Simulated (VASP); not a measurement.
# NaSi11N16 (a cell with a defect) in VASP: notebook, part 2 of 3

VASP 6.6.1. Earlier steps stand in the parts before.

### Step 3. Single point, PBE

Input file INCAR:

```
SYSTEM = NaSi11N16
  ALGO = Normal
  EDIFF = 1E-6
  ENCUT = 520
  GGA = PE
  GGA_COMPAT = .False.
  ISIF = 2
  ISMEAR = -1
  LASPH = .True.
  LCHARG = .False.
  LREAL = .False.
  LWAVE = .False.
  NBANDS = 86
  NELECT = 132.0
  NELM = 120
  PREC = Accurate
  SIGMA = 0.01
```

Input file KPOINTS:

```
k-points
0
Gamma
  1 1 1
  0 0 0
```

Input file POSCAR:

```
NaSi11N16
1.0
    7.6633883346      0.0000000000      0.0000000000
   -3.8316941673      6.6366889768      0.0000000000
    0.0000000000      0.0000000000      5.8522779955
Si N Na
11 16 1
Direct
    0.2334864096      0.8268027662      0.3851054072
    0.4151815745      0.2047166249      0.1262257344
    0.8282139458      0.5889168609      0.1259325456
    0.1642531880      0.4167160510      0.3615256177
    0.5943843898      0.7613497139      0.3737828104
    0.7641155821      0.1665822039      0.1258307082
    0.2339721425      0.8278076237      0.8623990756
    0.8314838257      0.5874988084      0.6271086140
    0.1649027034      0.4173905023      0.8870417233
    0.5939952311      0.7606466077      0.8747165812
    0.7780929838      0.1723860891      0.6268906880
    0.3364039704      0.6682955436      0.3720190585
    0.6647555678      0.3262399103      0.1317627128
    0.9710696491      0.6732404987      0.3726289956
    0.3092949195      0.9550683640      0.1240722469
    0.6687820005      0.6916168579      0.1245573915
    0.2894592787      0.2989474164      0.2656713091
    0.0099520133      0.3602358519      0.1234590342
    0.7136173744      0.0241901160      0.3752798621
    0.3363662991      0.6686857598      0.8705695655
    0.7034722427      0.3390315122      0.6353328562
    0.9720998882      0.6770189555      0.8800173458
    0.2948775649      0.9620451018      0.6233439470
    0.6599901793      0.6813102404      0.6240870777
    0.2956531792      0.3058451949      0.9874026198
    0.0530843860      0.3171949514      0.6242062327
    0.7128734562      0.0232449615      0.8763159424
    0.3933064990      0.2818316647      0.6254256251
```

Potentials or basis: VASP PAW PBE potentials, release 64 (Si, N, Na_pv).

Started as:

```
$ cat potpaw_PBE.64/Si/POTCAR potpaw_PBE.64/N/POTCAR potpaw_PBE.64/Na_pv/POTCAR > POTCAR
$ mpirun -np 1 vasp_gam > vasp.out
```

OUTCAR:

```text
SYSTEM = NaSi11N16
   EDIFF = 1E-6
   ENCUT = 520
   GGA = PE
   ISIF = 2
   ISMEAR = -1
   LASPH = .True.
   LREAL = .False.
   NELECT = 132.0
   NELM = 120
   PREC = Accurate

 ion  position               nearest neighbor table
   1  0.233  0.827  0.385-  23 1.66  12 1.75  15 1.75  14 1.75   7 2.79   4 2.92   2 2.93   8 3.03
                             5 3.05   7 3.06   3 3.10
   2  0.415  0.205  0.126-  13 1.66  15 1.66  25 1.68  17 1.68   6 2.83   1 2.93   7 2.94   3 3.06

   3  0.828  0.589  0.126-  14 1.73  22 1.73  16 1.75  13 1.76   8 2.92   8 2.93   6 3.02   2 3.06
                             5 3.07  10 3.08   1 3.10   7 3.12
   4  0.164  0.417  0.362-  17 1.71  12 1.71  18 1.74  26 1.74   9 2.78  28 2.89   1 2.92   6 3.02
                            11 3.02   5 3.02   9 3.08
   5  0.594  0.761  0.374-  12 1.73  16 1.74  19 1.75  24 1.76  10 2.92  10 2.93   4 3.02   1 3.05
                             6 3.07   3 3.07  11 3.11   8 3.11
   6  0.764  0.167  0.126-  18 1.72  13 1.73  19 1.75  27 1.75   2 2.83  11 2.92  11 2.93   4 3.02
                             3 3.02   9 3.03   5 3.07  10 3.08
   7  0.234  0.828  0.862-  23 1.66  22 1.75  20 1.75  15 1.75   1 2.79   9 2.92   2 2.94   8 3.02
                            10 3.05   1 3.06   3 3.12
   8  0.831  0.587  0.627-  21 1.65  22 1.76  14 1.76  24 1.79   3 2.92   3 2.93  11 3.00   7 3.02
                             1 3.03  10 3.10   5 3.11
   9  0.165  0.417  0.887-  20 1.71  25 1.71  18 1.73  26 1.74   4 2.78  28 2.88   7 2.92  11 3.01
                            10 3.01   6 3.03   4 3.08
  10  0.594  0.761  0.875-  20 1.73  27 1.75  16 1.75  24 1.76   5 2.92   5 2.93   9 3.01   7 3.05
                             3 3.08   6 3.08   8 3.10  11 3.10
  11  0.778  0.172  0.627-  21 1.64  27 1.77  19 1.77  26 1.83   6 2.92   6 2.93   8 3.00   9 3.01
                             4 3.02  10 3.10   5 3.11
  12  0.336  0.668  0.372-   4 1.71   5 1.73   1 1.75
  13  0.665  0.326  0.132-   2 1.66   6 1.73   3 1.76
  14  0.971  0.673  0.373-   3 1.73   1 1.75   8 1.76
  15  0.309  0.955  0.124-   2 1.66   1 1.75   7 1.75
  16  0.669  0.692  0.125-   5 1.74  10 1.75   3 1.75
  17  0.289  0.299  0.266-  25 1.63   2 1.68   4 1.71  28 2.28
  18  0.010  0.360  0.123-   6 1.72   9 1.73   4 1.74
  19  0.714  0.024  0.375-   6 1.75   5 1.75  11 1.77
  20  0.336  0.669  0.871-   9 1.71  10 1.73   7 1.75
  21  0.703  0.339  0.635-  11 1.64   8 1.65  28 2.19
  22  0.972  0.677  0.880-   3 1.73   7 1.75   8 1.76
  23  0.295  0.962  0.623-   1 1.66   7 1.66  28 2.17
  24  0.660  0.681  0.624-   5 1.76  10 1.76   8 1.79
  25  0.296  0.306  0.987-  17 1.63   2 1.68   9 1.71  28 2.28
  26  0.053  0.317  0.624-   4 1.74   9 1.74  11 1.83
  27  0.713  0.023  0.876-  10 1.75   6 1.75  11 1.77
  28  0.393  0.282  0.625-  23 2.17  21 2.19  17 2.28  25 2.28   9 2.88   4 2.89

  LATTYP: Found a hexagonal cell.
 ALAT       =     7.6633883346
 C/A-ratio  =     0.7636671587

  Lattice vectors:

 A1 = (   7.6633883346,   0.0000000000,   0.0000000000)
 A2 = (  -3.8316941673,   6.6366889768,   0.0000000000)
 A3 = (   0.0000000000,   0.0000000000,   5.8522779955)

Analysis of symmetry for initial positions (statically):
=====================================================================
 Subroutine PRICEL returns:
 Original cell was already a primitive cell.

 Routine SETGRP: Setting up the symmetry group for a
 hexagonal supercell.

 Subroutine GETGRP returns: Found  1 space group operations
 (whereof  1 operations were pure point group operations)
 out of a pool of 24 trial point group operations.

The static configuration has the point symmetry C_1 .

[... 122 lines left out ...]
   k-points           NKPTS =      1   k-points in BZ     NKDIM =      1   number of bands    NBANDS=     86
   number of dos      NEDOS =    301   number of ions     NIONS =     28
   total plane-waves  NPLWV = 172800
   dimension x,y,z NGX =    60 NGY =   60 NGZ =   48
   dimension x,y,z NGXF=   120 NGYF=  120 NGZF=   96
   ions per type =              11  16   1
   NGX,Y,Z   is equivalent  to a cutoff of  13.02, 13.02, 13.64 a.u.
   NGXF,Y,Z  is equivalent  to a cutoff of  26.03, 26.03, 27.27 a.u.
 SYSTEM =  NaSi11N16
   PREC   = accura    normal or accurate (medium, high low for compatibility)
   ISTART =      0    job   : 0-new  1-cont  2-samecut
   ICHARG =      2    charge: 1-file 2-atom 10-const
   ISPIN  =      1    spin polarized calculation?
   LNONCOLLINEAR =      F non collinear calculations
   LSORBIT =      F    spin-orbit coupling
   LASPH  =      T    aspherical Exc in radial PAW
   ENCUT  =  520.0 eV  38.22 Ry    6.18 a.u.  14.25 14.25 10.88*2*pi/ulx,y,z
   NELM   =    120;   NELMIN=  2; NELMDL= -5     # of ELM steps
   EDIFF  = 0.1E-05   stopping-criterion for ELM
   LREAL  =      F    real-space projection
   EDIFFG = 0.1E-04   stopping-criterion for IOM
   NSW    =      0    number of steps for IOM
   IBRION =     -1    ionic relax: 0-MD 1-quasi-New 2-CG
   NFREE  =      0    steps in history (QN), initial steepest desc. (CG)
   ISIF   =      2    stress and relaxation
   ISYM   =      2    0-nonsym 1-usesym 2-fastsym
   POTIM  = 0.5000    time-step for ionic-motion
   TEBEG  =    0.0;   TEEND  =   0.0 temperature during run
   PSTRESS=    0.0 pullay stress
   NELECT =     132.0000    total number of electrons
   NUPDOWN=      -1.0000    fix difference up-down
   EMIN   =  10.00;   EMAX   =-10.00  energy-range for DOS
   EFERMI =   0.00;   METHOD = LEGACY
   ISMEAR =    -1;   SIGMA  =   0.01  broadening in eV -4-tet -1-fermi 0-gaus
   EFERMI_NEDOS =   21; number of points for ismear=-14 and -15
   IALGO  =     38    algorithm
   IMIX   =      4    mixing-type and parameters
     AMIX     =   0.40;   BMIX     =  1.00
     AMIX_MAG =   1.60;   BMIX_MAG =  1.00
  volume/ion in A,a.u.               =      10.63        71.74
  Fermi-wavevector in a.u.,A,eV,Ry     =   1.248438  2.359206 21.206013  1.558598
  Thomas-Fermi vector in A             =   2.382525
   LORBIT       =      0    0 simple, 1 ext, 2 COOP (PROOUT), +10 PAW based schemes
   GGA     = PE    functional components
   LHFCALC =     F    Hartree Fock is set to
   AEXX    =    0.0000 exact exchange contribution
   IVDW    =     0    specifies the selected vdW correction
   LEPSILON=     F    determine dielectric tensor
   LRPA    =     F    only Hartree local field effects (RPA)
 non-spin polarized calculation
  energy-cutoff  :      520.00
  volume of cell :      297.64
 maximum number of plane-waves:      3980
 NGX is ok and might be reduce to    60
   NGX = 29   NGY = 29   NGZ = 21

 number of electron     132.0000002 magnetization

 Free energy of the ion-electron system (eV)
  ---------------------------------------------------
  ext. energy  EPLUGINS =         0.00000000
  ---------------------------------------------------
  free energy    TOTEN  =      -206.31894886 eV

  energy without entropy =     -206.31894886  energy(sigma->0) =     -206.31894886

 E-fermi :   6.8989     XC(G=0): -10.6580

 val. band max:        6.5670192542   @ k =   0.0000   0.0000   0.0000
 cond. band min:       9.7385364996   @ k =   0.0000   0.0000   0.0000
 fundamental gap:      3.1715172453
 Fermi energy:         6.8989295994

 k-point     1 :       0.0000    0.0000    0.0000
  band No.  band energies     occupation
      1     -16.0536      2.00000
      2     -15.9711      2.00000
      3     -15.9063      2.00000
      4     -12.7142      2.00000
      5     -11.4394      2.00000
      6     -10.4669      2.00000
[... 70 lines left out ...]
     77      12.1736      0.00000
     78      12.6463      0.00000
 [bands above 78 left out]

------------------------ aborting loop because EDIFF is reached ----------------------------------------

  FORCE on cell =-STRESS in cart. coord.  units (eV):
  Direction    XX          YY          ZZ          XY          YZ          ZX
  --------------------------------------------------------------------------------------
  -------------------------------------------------------------------------------------
  Total       26.8065087     19.2084862     27.6670624     -3.3065320      0.2859979      0.2541840
  in kB      144.2957667    103.3966519    148.9280098    -17.7986093      1.5394875      1.3682379
  external PRESSURE =     132.2068095 kB  Pullay stress =       0.0000000 kB

 VOLUME and BASIS-vectors are now :
 -----------------------------------------------------------------------------
  energy-cutoff  :      520.00
  volume of cell :      297.64
      direct lattice vectors                 reciprocal lattice vectors
     7.663388335  0.000000000  0.000000000     0.130490581  0.075338772  0.000000000
    -3.831694167  6.636688977  0.000000000     0.000000000  0.150677545  0.000000000
     0.000000000  0.000000000  5.852277995     0.000000000  0.000000000  0.170873633

 POSITION                                       TOTAL-FORCE (eV/Angst)
 -----------------------------------------------------------------------------------
     -1.37876      5.48723      2.25374        -0.187206      0.274673      0.174996
      2.39729      1.35864      0.73871         0.204241      0.320331     -0.012091
      4.09038      3.90846      0.73699         0.191363      0.374411      0.032298
     -0.33799      2.76561      2.11575        -0.449733      0.021891      0.236740
      1.63774      5.05284      2.18748         0.372281     -0.143696     -0.051167
      5.21742      1.10555      0.73640         0.164456     -0.215506     -0.042399
[... 20 lines left out ...]
      5.37396      0.15427      5.12844         0.017145      0.414273      0.130881
      1.93417      1.87043      3.66016        -0.244738      0.041363      0.001041
 -----------------------------------------------------------------------------------
    total drift:                                0.000008     -0.000436     -0.000528

  FREE ENERGIE OF THE ION-ELECTRON SYSTEM (eV)
  ---------------------------------------------------
  free  energy   TOTEN  =      -206.3189488648 eV

  energy  without entropy=     -206.3189488648  energy(sigma->0) =     -206.31894886
```

Wall time 1.9 min (1 thread of Intel Xeon 8259CL, shared host); peak memory 0.4 GiB.

Results:

```
Free energy   : -206.3189 eV
Largest force : 1.194 eV/Å
```

Forces in eV/Å, atoms in the order of the input:
```
Si  -0.187  0.275  0.175
Si   0.204  0.320 -0.012
Si   0.191  0.374  0.032
Si  -0.450  0.022  0.237
Si   0.372 -0.144 -0.051
Si   0.164 -0.216 -0.042
Si  -0.158  0.303 -0.131
Si   0.252  0.178 -0.043
Si  -0.403 -0.027 -0.269
Si   0.366 -0.115  0.087
Si   0.146 -0.013 -0.025
N    0.002 -0.072  0.173
N   -0.736 -0.525 -0.053
N   -0.325 -0.059  0.239
N    0.299 -0.585 -0.037
N   -0.392  0.414  0.039
N    0.393 -0.155 -0.294
N   -0.005  0.397  0.009
N   -0.024  0.458 -0.057
N   -0.021 -0.058  0.016
N    0.510  0.208 -0.124
N   -0.381 -0.088 -0.286
N   -0.029 -1.194  0.003
N   -0.389  0.230  0.042
N    0.359 -0.239  0.173
N    0.467 -0.142  0.067
N    0.017  0.414  0.131
Na  -0.245  0.041  0.001
```

Levels at points of the mesh, in eV from the Fermi level:
| k point | band 64 | band 65 | band 66 | band 67 | band 68 | band 69 |
| --- | --- | --- | --- | --- | --- | --- |
| (0.00, 0.00, 0.00) | -0.91 | -0.73 | -0.33 | 2.84 | 3.53 | 3.65 |

Caveat: the k points lie up to 1.07 Å⁻¹ apart; the cell carries a net charge on a neutralising background, which shifts energy and pressure; the cell is charged against a uniform background, so pressure and absolute levels hang on convention.

### Step 4. Single point, PBE

Input file INCAR:

```
SYSTEM = NaSi11N16
ALGO     = Normal         ! electronic algorithm
EDIFF    = 1E-6           ! SCF threshold, eV
ENCUT    = 520            ! plane-wave cutoff, eV
GGA      = PE             ! functional
GGA_COMPAT= .False.      
ISIF     = 2              ! what is computed and relaxed
ISMEAR   = 0              ! smearing method
LASPH    = .True.         ! aspherical terms in the spheres
LCHARG   = .True.         ! write CHGCAR
LELF     = .True.         ! ELF
LREAL    = .False.        ! projectors in reciprocal space
LVHAR    = .True.       
LWAVE    = .False.        ! write WAVECAR
NBANDS   = 86             ! bands
NELECT   = 134.0        
NELM     = 120            ! most SCF steps
PREC     = Accurate       ! precision mode
SIGMA    = 0.01           ! smearing width, eV
```

Input file KPOINTS:

```
Automatic mesh
0
Gamma
  1 1 1
  0.25 0.25 0.25
```

Input file POSCAR:

```
NaSi11N16
1.0
    7.6633883300      0.0000000000      0.0000000000
   -3.8316941700      6.6366889800      0.0000000000
    0.0000000000      0.0000000000      5.8522780000
Si N Na
11 16 1
Direct
    0.2290171433      0.8221115362      0.3733214378
    0.3900969137      0.2284042891      0.1245442162
    0.8172681329      0.5866237610      0.1249475864
    0.1713202845      0.3985049266      0.3661402000
    0.5859377284      0.7615571874      0.3734254839
    0.7572669244      0.1726627112      0.1241128655
    0.2294950174      0.8229508480      0.8721901685
    0.8347717832      0.5976977959      0.6258082395
    0.1731565664      0.4008328757      0.8791508910
    0.5849613191      0.7593810450      0.8737104862
    0.7805134917      0.1770338374      0.6259276027
    0.3285671712      0.6607255246      0.3639251349
    0.6542175263      0.3278710302      0.1298226581
    0.9657820821      0.6772614511      0.3652822024
    0.3063395568      0.9664190302      0.1227978130
    0.6674208404      0.6991981735      0.1243249658
    0.3074541081      0.2927694817      0.3471769789
    0.0132974076      0.3415812003      0.1215031644
    0.7012491740      0.0252833627      0.3741830807
    0.3287197860      0.6623661496      0.8780837274
    0.7216508673      0.3530275944      0.6348840629
    0.9667263191      0.6814885571      0.8851905070
    0.2833663705      0.9324140197      0.6226267192
    0.6688654684      0.6980256419      0.6229755935
    0.3229025297      0.3104344829      0.9030340153
    0.0408021798      0.3194048471      0.6234089989
    0.7007023550      0.0235198958      0.8750443119
    0.4220649427      0.2377154033      0.6240520143
```

Started as:

```
$ cat potpaw_PBE.64/Si/POTCAR potpaw_PBE.64/N/POTCAR potpaw_PBE.64/Na_pv/POTCAR > POTCAR
$ mpirun -np 1 vasp_std > vasp.out
```

Wall time 8.9 min (1 thread of Intel Xeon 8259CL, shared host); peak memory 0.49 GiB.

It converged, with:

```
Free energy   : -196.7202 eV
Largest force : 0.193 eV/Å
```

Forces in eV/Å, atoms in the order of the input:
```
Si  -0.064 -0.070 -0.004
Si  -0.069  0.093 -0.020
Si  -0.018 -0.059 -0.006
Si   0.022  0.007  0.019
Si   0.036 -0.093  0.015
Si   0.083  0.123 -0.030
Si  -0.066 -0.044  0.063
Si   0.003 -0.052 -0.015
Si   0.002  0.015 -0.044
Si   0.043 -0.077  0.007
Si   0.058  0.068 -0.014
N   -0.002  0.005  0.047
N    0.089  0.018 -0.028
N    0.093  0.122  0.099
N    0.009 -0.123 -0.027
N   -0.010  0.003  0.025
N   -0.018  0.040 -0.135
N   -0.147 -0.104  0.069
N   -0.026  0.073  0.013
N   -0.063 -0.009  0.080
N    0.026  0.040 -0.104
N    0.054  0.046 -0.135
N    0.028 -0.035 -0.016
N   -0.027  0.022  0.030
N    0.020 -0.034  0.050
N   -0.054 -0.091  0.037
N   -0.008  0.084  0.020
Na   0.008  0.032  0.003
```

Levels at points of the mesh, in eV from the Fermi level:
| k point | band 63 | band 64 | band 65 | band 66 | band 67 | band 68 | band 69 | band 70 | band 71 | band 72 |
| --- | --- | --- | --- | --- | --- | --- | --- | --- | --- | --- |
| (0.25, 0.25, 0.25) | -1.18 | -1.05 | -0.91 | -0.84 | -0.19 | 4.03 | 4.14 | 4.38 | 4.52 | 4.69 |

Caveat: the k points lie up to 1.07 Å⁻¹ apart; the cell carries a net charge on a neutralising background, which shifts energy and pressure; the cell is charged against a uniform background, so pressure and absolute levels hang on convention.

(Continued in part 3 of 3.)
